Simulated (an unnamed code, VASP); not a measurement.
# BP in two plane-wave programs

Aim: how closely do two programs agree when they are given the same cell, functional and k mesh? The cell is taken from a series of runs on this material, whose earlier steps may have relaxed, scaled, displaced or heated it; both programs get it as it stands.

Calculated with the unnamed code; plane waves, with VASP 6.6.1 beside it; HSE06, spin-orbit coupling.

## (1) The starting structure

It takes space group F-43m (No. 216, cubic). Conventional cell: a = 4.538 Å, b = 4.538 Å, c = 4.538 Å, α = 90.00°, β = 90.00°, γ = 90.00°. Nearest to B lie 4 P at 1.97 Å. Nearest to P lie 4 B at 1.97 Å. Farther neighbours are not listed.

Coordinates:

```cif
data_structure
_symmetry_space_group_name_H-M 'F-43m'
_symmetry_Int_Tables_number 216
_cell_length_a 4.5380
_cell_length_b 4.5380
_cell_length_c 4.5380
_cell_angle_alpha 90.000
_cell_angle_beta 90.000
_cell_angle_gamma 90.000
_cell_volume 93.45
loop_
_atom_site_label
_atom_site_type_symbol
_atom_site_symmetry_multiplicity
_atom_site_Wyckoff_symbol
_atom_site_fract_x
_atom_site_fract_y
_atom_site_fract_z
_atom_site_occupancy
B1 B 4 a 0.00000 0.00000 0.00000 1
P1 P 4 c 0.25000 0.25000 0.25000 1
```

## (2) the unnamed code: single point, HSE06, spin-orbit coupling

The unnamed code runs on its fully relativistic PAW (standard-fr) files.

With cell and atoms fixed, the geometry can't cause a difference; cores, projectors, grids and the points listed under the comparison can.

Input file input.yaml:

```yaml
crystal:
  lattice:
    - [0.0, 2.269, 2.269]
    - [2.269, 0.0, 2.269]
    - [2.269, 2.269, 0.0]
  atoms:
    - { symbol: B, position: [0.0, 0.0, 0.0] }
    - { symbol: P, position: [0.75, 0.75, 0.75] }
kpoints:
  mp_grid: { grid: [6, 6, 6] }
hamiltonian:
  xc: hse06
  pseudopotentials: { kind: paw_fr }
scf:
  occupations: { method: gaussian, width: 0.01 }
  n_extra_bands: 5
output:
  eigenvalues: true
  eigenstates:
    kpoints:
      - [0.0, 0.412569097, 0.412569097]
      - [0.0, 0.0, 0.0]
      - [-2.462e-06, 0.420228433, 0.4049073]
      - [-1.0e-09, 0.423402774, 0.423402774]
      - [2.462e-06, 0.404909762, 0.420230895]
      - [1.0e-09, 0.401735421, 0.401735421]
magnetization:
  noncollinear: true
  spin_orbit: true
```

On the command line:

```
$ dft run input.yaml --threads 4 --pin off --max-ram 14336MiB --backend cpu --events-out ev --progress --plain --runs-dir out
```

Numbers of over 12 decimals in the logs are rounded to 6 here.

What it wrote:

```text
scf.n_extra_bands = 5 over 8 filled bands (N_el = 8.0): the run solves 13 bands
Engine: dft, aarch64-unknown-linux-gnu
Pseudopotentials: kind: paw_fr
Pseudopotential: B, paw_fr, valence charge 3, recommended cutoff 420 eV (normal), B.paw#standard-fr
Pseudopotential: P, paw_fr, valence charge 5, recommended cutoff 420 eV (normal), P.paw#standard-fr
Functional definition: HSE06
  parameter a = 0.25
  parameter omega = 0.11/bohr
  exchange = pbe_x - a*pbe_x_sr(omega) + a*exact_x_sr(omega)
  correlation = pbe_c
non-collinear run that drives no moment, with spin-orbit: no starting moment large enough to seed its density (crystal.atoms[].spin), no starting occupations that ask for one, no magnetisation constraint and no magnetic field, so the semilocal B_xc is pinned to zero
Crystal: 2 atoms, lattice volume = 23.363 Å³
Basis set: ecut = 420 eV, 459 PW (Γ)
Bands: 13, of which v1, the nominal top of the filled ones, is band 8 counted from 1 (7 counted from 0)
Symmetry: 24 space group operations + 24 with time reversal
Magnetic group: BNS 216.75 (UNI 1577), of the structure as read, at distance tolerance 2.9e-5 Å
k-points: 16 of 216 (time reversal used)
Projection manifold: j_resolved (fully-relativistic pseudo-atomic orbitals)
Non-local potential: B, projectors of the file, l = 0: 2, l = 1: 4, l = 2: 2
Non-local potential: P, projectors of the file, l = 0: 2, l = 1: 4, l = 2: 4
PAW form: soft (Blöchl's): semilocal exchange-correlation on the pseudo side does not see the compensation charge
PAW frozen core: B, regenerated for the run's functional, and the local potential with it (the file was generated under x = pbe(κ = 0.804, μ = 0.219515), c = pbe(β = 0.066725))
PAW frozen core: P, regenerated for the run's functional, and the local potential with it (the file was generated under x = pbe(κ = 0.804, μ = 0.219515), c = pbe(β = 0.066725))
PAW one-centre angular grid: B, 110 points (default); XC on 64 Gauss nodes
PAW one-centre angular grid: P, 110 points (default); XC on 64 Gauss nodes
Initial density: superposition of atomic densities (chi_scale 0.1, normalization cell, long waves kept (reshape's long-wave potential 0.00 eV rms))
Initial wavefunctions: pseudopotential atomic-orbital guess
Functional: x = pbe(κ = 0.804, μ = 0.219515), c = pbe(β = 0.066725), warm-up for x = pbe(κ = 0.804, μ = 0.219515) + 0.25 (exact − pbe) at short range (hse, ω = 0.207870 Å⁻¹), c = pbe(β = 0.066725); HSE06 as pw.x's `hse` composes it (authors' and Libxc's form: `xc: wpbeh`)
SCF iter   1: F=—  HF=-913.148956 eV  |F-HF|=—  |Δ(HF+E_count)|=         —  Δρ=9.20e-2  dr2=2.19e0  dr2_m=0.00e0 (ungated)  ethr=1.00e-1  |M|=0.00e0 ∫|m|=0.00e0 μB  |m|>n=0.0e0 m-floor=0.0e0 τ_xc=0.0e0  β_m=0.30  ⟨swp⟩=4.1  Hψ=925  notcnv=0
preconditioner: auto → none  [insulator: Δε(μ)=2.040 eV  Ē_g=11.693 eV  σ=0.010 eV  W_gap=1.00  n_scr=0 (ndim 8)  ℏωp=21.7 eV  f_vac=0.000  D(μ)=0.00/eV (n_scr^D=0)]
SCF iter   2: F=—  HF=-912.567617 eV  |F-HF|=—  |Δ(HF+E_count)|=   5.81e-1  Δρ=4.87e-2  dr2=4.91e-1  dr2_m=0.00e0 (ungated)  ethr=2.73e-2  |M|=0.00e0 ∫|m|=0.00e0 μB  |m|>n=0.0e0 m-floor=0.0e0 τ_xc=0.0e0  β_m=0.42  ⟨swp⟩=3.1  Hψ=451  notcnv=0
iter 3 solved again at ethr=4.02e-4 eV; its pass at ethr=6.14e-3 eV (dr2=3.21e-2 eV) is discarded
SCF iter   3: F=—  HF=-912.435438 eV  |F-HF|=—  |Δ(HF+E_count)|=   1.32e-1  Δρ=1.49e-2  dr2=3.49e-2  dr2_m=0.00e0 (ungated)  ethr=4.02e-4  |M|=0.00e0 ∫|m|=0.00e0 μB  |m|>n=0.0e0 m-floor=0.0e0 τ_xc=0.0e0  β_m=0.59  ⟨swp⟩=3.3  Hψ=955  notcnv=0  defer=2
SCF iter   4: F=—  HF=-912.429248 eV  |F-HF|=—  |Δ(HF+E_count)|=   6.19e-3  Δρ=1.94e-3  dr2=8.52e-4  dr2_m=0.00e0 (ungated)  ethr=4.02e-4  |M|=0.00e0 ∫|m|=0.00e0 μB  |m|>n=0.0e0 m-floor=0.0e0 τ_xc=0.0e0  β_m=0.80  ⟨swp⟩=2.2  Hψ=422  notcnv=0  defer=1
SCF iter   5: F=-912.429015 eV  HF=-912.429017 eV  |F-HF|=2.02e-6  |Δ(HF+E_count)|=   2.31e-4  Δρ=3.46e-4  dr2=2.01e-5  dr2_m=0.00e0 (ungated)  ethr=1.07e-5  |M|=0.00e0 ∫|m|=0.00e0 μB  |m|>n=0.0e0 m-floor=0.0e0 τ_xc=0.0e0  ⟨swp⟩=6.0  Hψ=666  notcnv=0  defer=8
SCF 1 stopped early in 5 iterations: F = -912.429015 eV  dr2 = 2.01e-5
  greatest PAW one-centre occupation: 0.773 electrons in one spin orbital (limit 2), on the P atom at site 1 (counted from 0), in its partial waves of l = 0
Projection manifold: j_resolved (fully-relativistic pseudo-atomic orbitals)
Initial density: handed on by an earlier stage of this run
Initial wavefunctions: those handed on with the density
Functional: x = pbe(κ = 0.804, μ = 0.219515) + 0.25 (exact − pbe) at short range (hse, ω = 0.207870 Å⁻¹), c = pbe(β = 0.066725); HSE06 as pw.x's `hse` composes it (authors' and Libxc's form: `xc: wpbeh`)
Exchange kernel: α = 0.2500, screened, ω = 0.2079 Å⁻¹, Wigner–Seitz truncation, v(0) = 1042.6711 eV·Å³, q-mesh 6×6×6, nearest image of the exchange supercell L = 19.25 Å, pair-density grid 12×12×12, without the augmentation charges, whose exchange is taken in its separable form by FFT convolution over the k-point mesh (sized by the pseudopotential files, 18×18×18 at the most), smooth part of the exact exchange by density-matrix convolution
Frozen-core exchange: fock
SCF iter   1: F=—  HF=-913.077739 eV  |F-HF|=—  |Δ(HF+E_count)|=         —  Δρ=4.52e-3  dr2=2.64e-3  dr2_m=0.00e0 (ungated)  ethr=2.51e-6  |M|=0.00e0 ∫|m|=0.00e0 μB  |m|>n=0.0e0 m-floor=0.0e0 τ_xc=0.0e0  β_m=0.30  ⟨swp⟩=7.5  Hψ=1078  notcnv=0
preconditioner: auto → none  [insulator: Δε(μ)=2.003 eV  Ē_g=13.155 eV  σ=0.010 eV  W_gap=1.00  n_scr=0 (ndim 8)  ℏωp=21.7 eV  f_vac=0.000  D(μ)=0.00/eV (n_scr^D=0)]
SCF iter   2: F=—  HF=-913.077037 eV  |F-HF|=—  |Δ(HF+E_count)|=   7.02e-4  Δρ=2.68e-3  dr2=1.20e-3  dr2_m=0.00e0 (ungated)  ethr=2.51e-6  |M|=0.00e0 ∫|m|=0.00e0 μB  |m|>n=0.0e0 m-floor=0.0e0 τ_xc=0.0e0  β_m=0.61  ⟨swp⟩=3.0  Hψ=514  notcnv=0
SCF iter   3: F=—  HF=-913.076500 eV  |F-HF|=—  |Δ(HF+E_count)|=   5.37e-4  Δρ=5.82e-5  dr2=1.59e-4  dr2_m=0.00e0 (ungated)  ethr=2.51e-6  |M|=0.00e0 ∫|m|=0.00e0 μB  |m|>n=0.0e0 m-floor=0.0e0 τ_xc=0.0e0  β_m=0.81  ⟨swp⟩=3.2  Hψ=575  notcnv=0
SCF iter   4: F=—  HF=-913.078738 eV  |F-HF|=—  |Δ(HF+E_count)|=   2.24e-3  Δρ=4.95e-4  dr2=2.75e-5  dr2_m=0.00e0 (ungated)  ethr=7.87e-9  |M|=0.00e0 ∫|m|=0.00e0 μB  |m|>n=0.0e0 m-floor=0.0e0 τ_xc=0.0e0  β_m=0.81  ⟨swp⟩=5.7  Hψ=906  notcnv=0  defer=1
SCF iter   5: F=—  HF=-913.078728 eV  |F-HF|=—  |Δ(HF+E_count)|=   9.80e-6  Δρ=2.44e-5  dr2=5.67e-6  dr2_m=0.00e0 (ungated)  ethr=7.87e-9  |M|=0.00e0 ∫|m|=0.00e0 μB  |m|>n=0.0e0 m-floor=0.0e0 τ_xc=0.0e0  β_m=0.86  ⟨swp⟩=4.1  Hψ=530  notcnv=0
SCF iter   6: F=-913.078772 eV  HF=-913.078772 eV  |F-HF|=5.08e-7  |Δ(HF+E_count)|=   4.39e-5  Δρ=8.43e-5  dr2=1.13e-6  dr2_m=0.00e0 (ungated)  ethr=1.53e-9  |M|=0.00e0 ∫|m|=0.00e0 μB  |m|>n=0.0e0 m-floor=0.0e0 τ_xc=0.0e0  ⟨swp⟩=5.1  Hψ=741  notcnv=0  defer=1
SCF 2 stopped early in 6 iterations: F = -913.078772 eV  dr2 = 1.13e-6
  greatest PAW one-centre occupation: 0.770 electrons in one spin orbital (limit 2), on the P atom at site 1 (counted from 0), in its partial waves of l = 0
hybrid outer 1: dexx = +2.680e-3 eV, tail = 3.88e-6 eV
Projection manifold: j_resolved (fully-relativistic pseudo-atomic orbitals)
Exchange kernel: α = 0.2500, screened, ω = 0.2079 Å⁻¹, Wigner–Seitz truncation, v(0) = 1042.6711 eV·Å³, q-mesh 6×6×6, nearest image of the exchange supercell L = 19.25 Å, pair-density grid 12×12×12, without the augmentation charges, whose exchange is taken in its separable form by FFT convolution over the k-point mesh (sized by the pseudopotential files, 18×18×18 at the most), smooth part of the exact exchange by density-matrix convolution
Frozen-core exchange: fock
SCF iter   1: F=—  HF=-913.078763 eV  |F-HF|=—  |Δ(HF+E_count)|=         —  Δρ=1.57e-5  dr2=4.65e-8  dr2_m=0.00e0 (ungated)  ethr=2.43e-7  |M|=0.00e0 ∫|m|=0.00e0 μB  |m|>n=0.0e0 m-floor=0.0e0 τ_xc=0.0e0  β_m=0.30  ⟨swp⟩=4.8  Hψ=494  notcnv=0
preconditioner: auto → none  [insulator: Δε(μ)=2.050 eV  Ē_g=13.168 eV  σ=0.010 eV  W_gap=1.00  n_scr=0 (ndim 8)  ℏωp=21.7 eV  f_vac=0.000  D(μ)=0.00/eV (n_scr^D=0)]
iter 2 solved again at ethr=3.24e-11 eV; its pass at ethr=5.24e-10 eV (dr2=2.59e-9 eV) is discarded
SCF iter   2: F=-913.078763 eV  HF=-913.078763 eV  |F-HF|=9.72e-10  |Δ(HF+E_count)|=  7.78e-10  Δρ=6.68e-6  dr2=7.53e-9  dr2_m=0.00e0 (ungated)  ethr=3.24e-11  |M|=0.00e0 ∫|m|=0.00e0 μB  |m|>n=0.0e0 m-floor=0.0e0 τ_xc=0.0e0  ⟨swp⟩=2.4  Hψ=871  notcnv=0  defer=3
SCF 3 converged in 2 iterations: F = -913.078763 eV  dr2 = 7.53e-9
hybrid outer 2: dexx = +3.544e-8 eV, tail = 1.68e-8 eV, Δε = 1.50e-3 eV (about 1.49e-4 eV left of the loop's levels)
NSCF: frozen V_eff on 6 k-points
hybrid SCF converged: 2 outer / 8 inner (+5 warm-up), last move |dexx| = 3.54e-8 eV, tail = 1.68e-8 eV
Magnetization: |M| = 0.0000 μB,  M = (+0.0000, +0.0000, +0.0000) μB
Absolute magnetization: 0.0000 μB (∫|m|)
  site 0: m = (+0.0000, +0.0000, +0.0000) μB, |m| = 0.0000 μB  (R = 0.81 Å)
  site 1: m = (+0.0000, +0.0000, +0.0000) μB, |m| = 0.0000 μB  (R = 0.81 Å)
Free energy (F): -913.078763 eV
Frozen-core exchange: fock
Harris-Foulkes:  -913.078763 eV  (|F-HF|=9.72e-10)
Internal energy: -913.078763 eV  (E = F + TS)
E sigma→0 (E₀):  -913.078763 eV
Fermi energy:    9.892000 eV
--- Per-component energies (eV) ---
  E_band       = 13.548154
  E_kinetic    = 121.518028
  E_local      = -66.958651  (includes V_loc(G=0)·N_el)
  E_nonlocal   = 44.264785
  E_hartree    = 17.023481
  E_xc         = -77.456054
  E_vxc        = -81.577832  (∫ρ·V_xc dr)
  E_exx        = -13.739734  (= α·E_x^exact, valence–valence)
  E_paw        = -652.151090  (= ΣΔE_a)
  E_vpaw       = -10.265597  (= ΣTr[D̂ρ^β])
  E_aug_tail   = 0.000001  (compensation charges beyond the density's cutoff)
  E_ewald      = -285.491518
  E_core_change = -0.088013  (= ΣΔE_core)
  E_smearing   = -0.000000  (= −TS)
  E_closure    = -0.000000  (closes the sum)
  Σ components = -913.078763   (vs F -913.078763, Δ=0.00e0)
--- Band table (eV; the first three rows and the last of 16) ---
  k-point 0: bands = [... 4 lower, 8.8672, 8.8672, 8.8672, 8.8672, 13.1630, 13.1630, 13.2098, 13.2098, ... 1 higher]
  k-point 1: bands = [... 4 lower, 8.1285, 8.1285, 8.1594, 8.1596, 13.8278, 13.8278, 14.1481, 14.1481, ... 1 higher]
  k-point 2: bands = [... 4 lower, 7.2320, 7.2320, 7.2642, 7.2643, 13.7104, 13.7104, 14.7307, 14.7307, ... 1 higher]
  k-point 15: bands = [... 4 lower, 3.0527, 3.0751, 3.2015, 3.2017, 13.5801, 13.5870, 14.2299, 14.2305, ... 1 higher]
```

Wall time 23 s (4 threads of Arm Neoverse V2, shared host); peak memory 0.86 GiB.

Reading the cycles: dr2 is the Hartree energy of the density residual (eV), the measure of convergence; HF is the Harris–Foulkes estimate of the energy, which meets the free energy F at convergence.

[end of part 1 of 2]

[Lines on the potential files, build, host, timing and source positions are cut from VASP's logs without a mark.]

[Logs are printed without paths, hosts, clocks, repeated set-up lines and the standing remarks that a program may print on its own settings, such as how far it seeks lower states.]

[Hosts, paths, dates, database ids (printed as entryN), source tags and the programs' standing remarks are cut or masked in the printed files.]

[VASP runs that did not converge can be left out without a line of their own.]
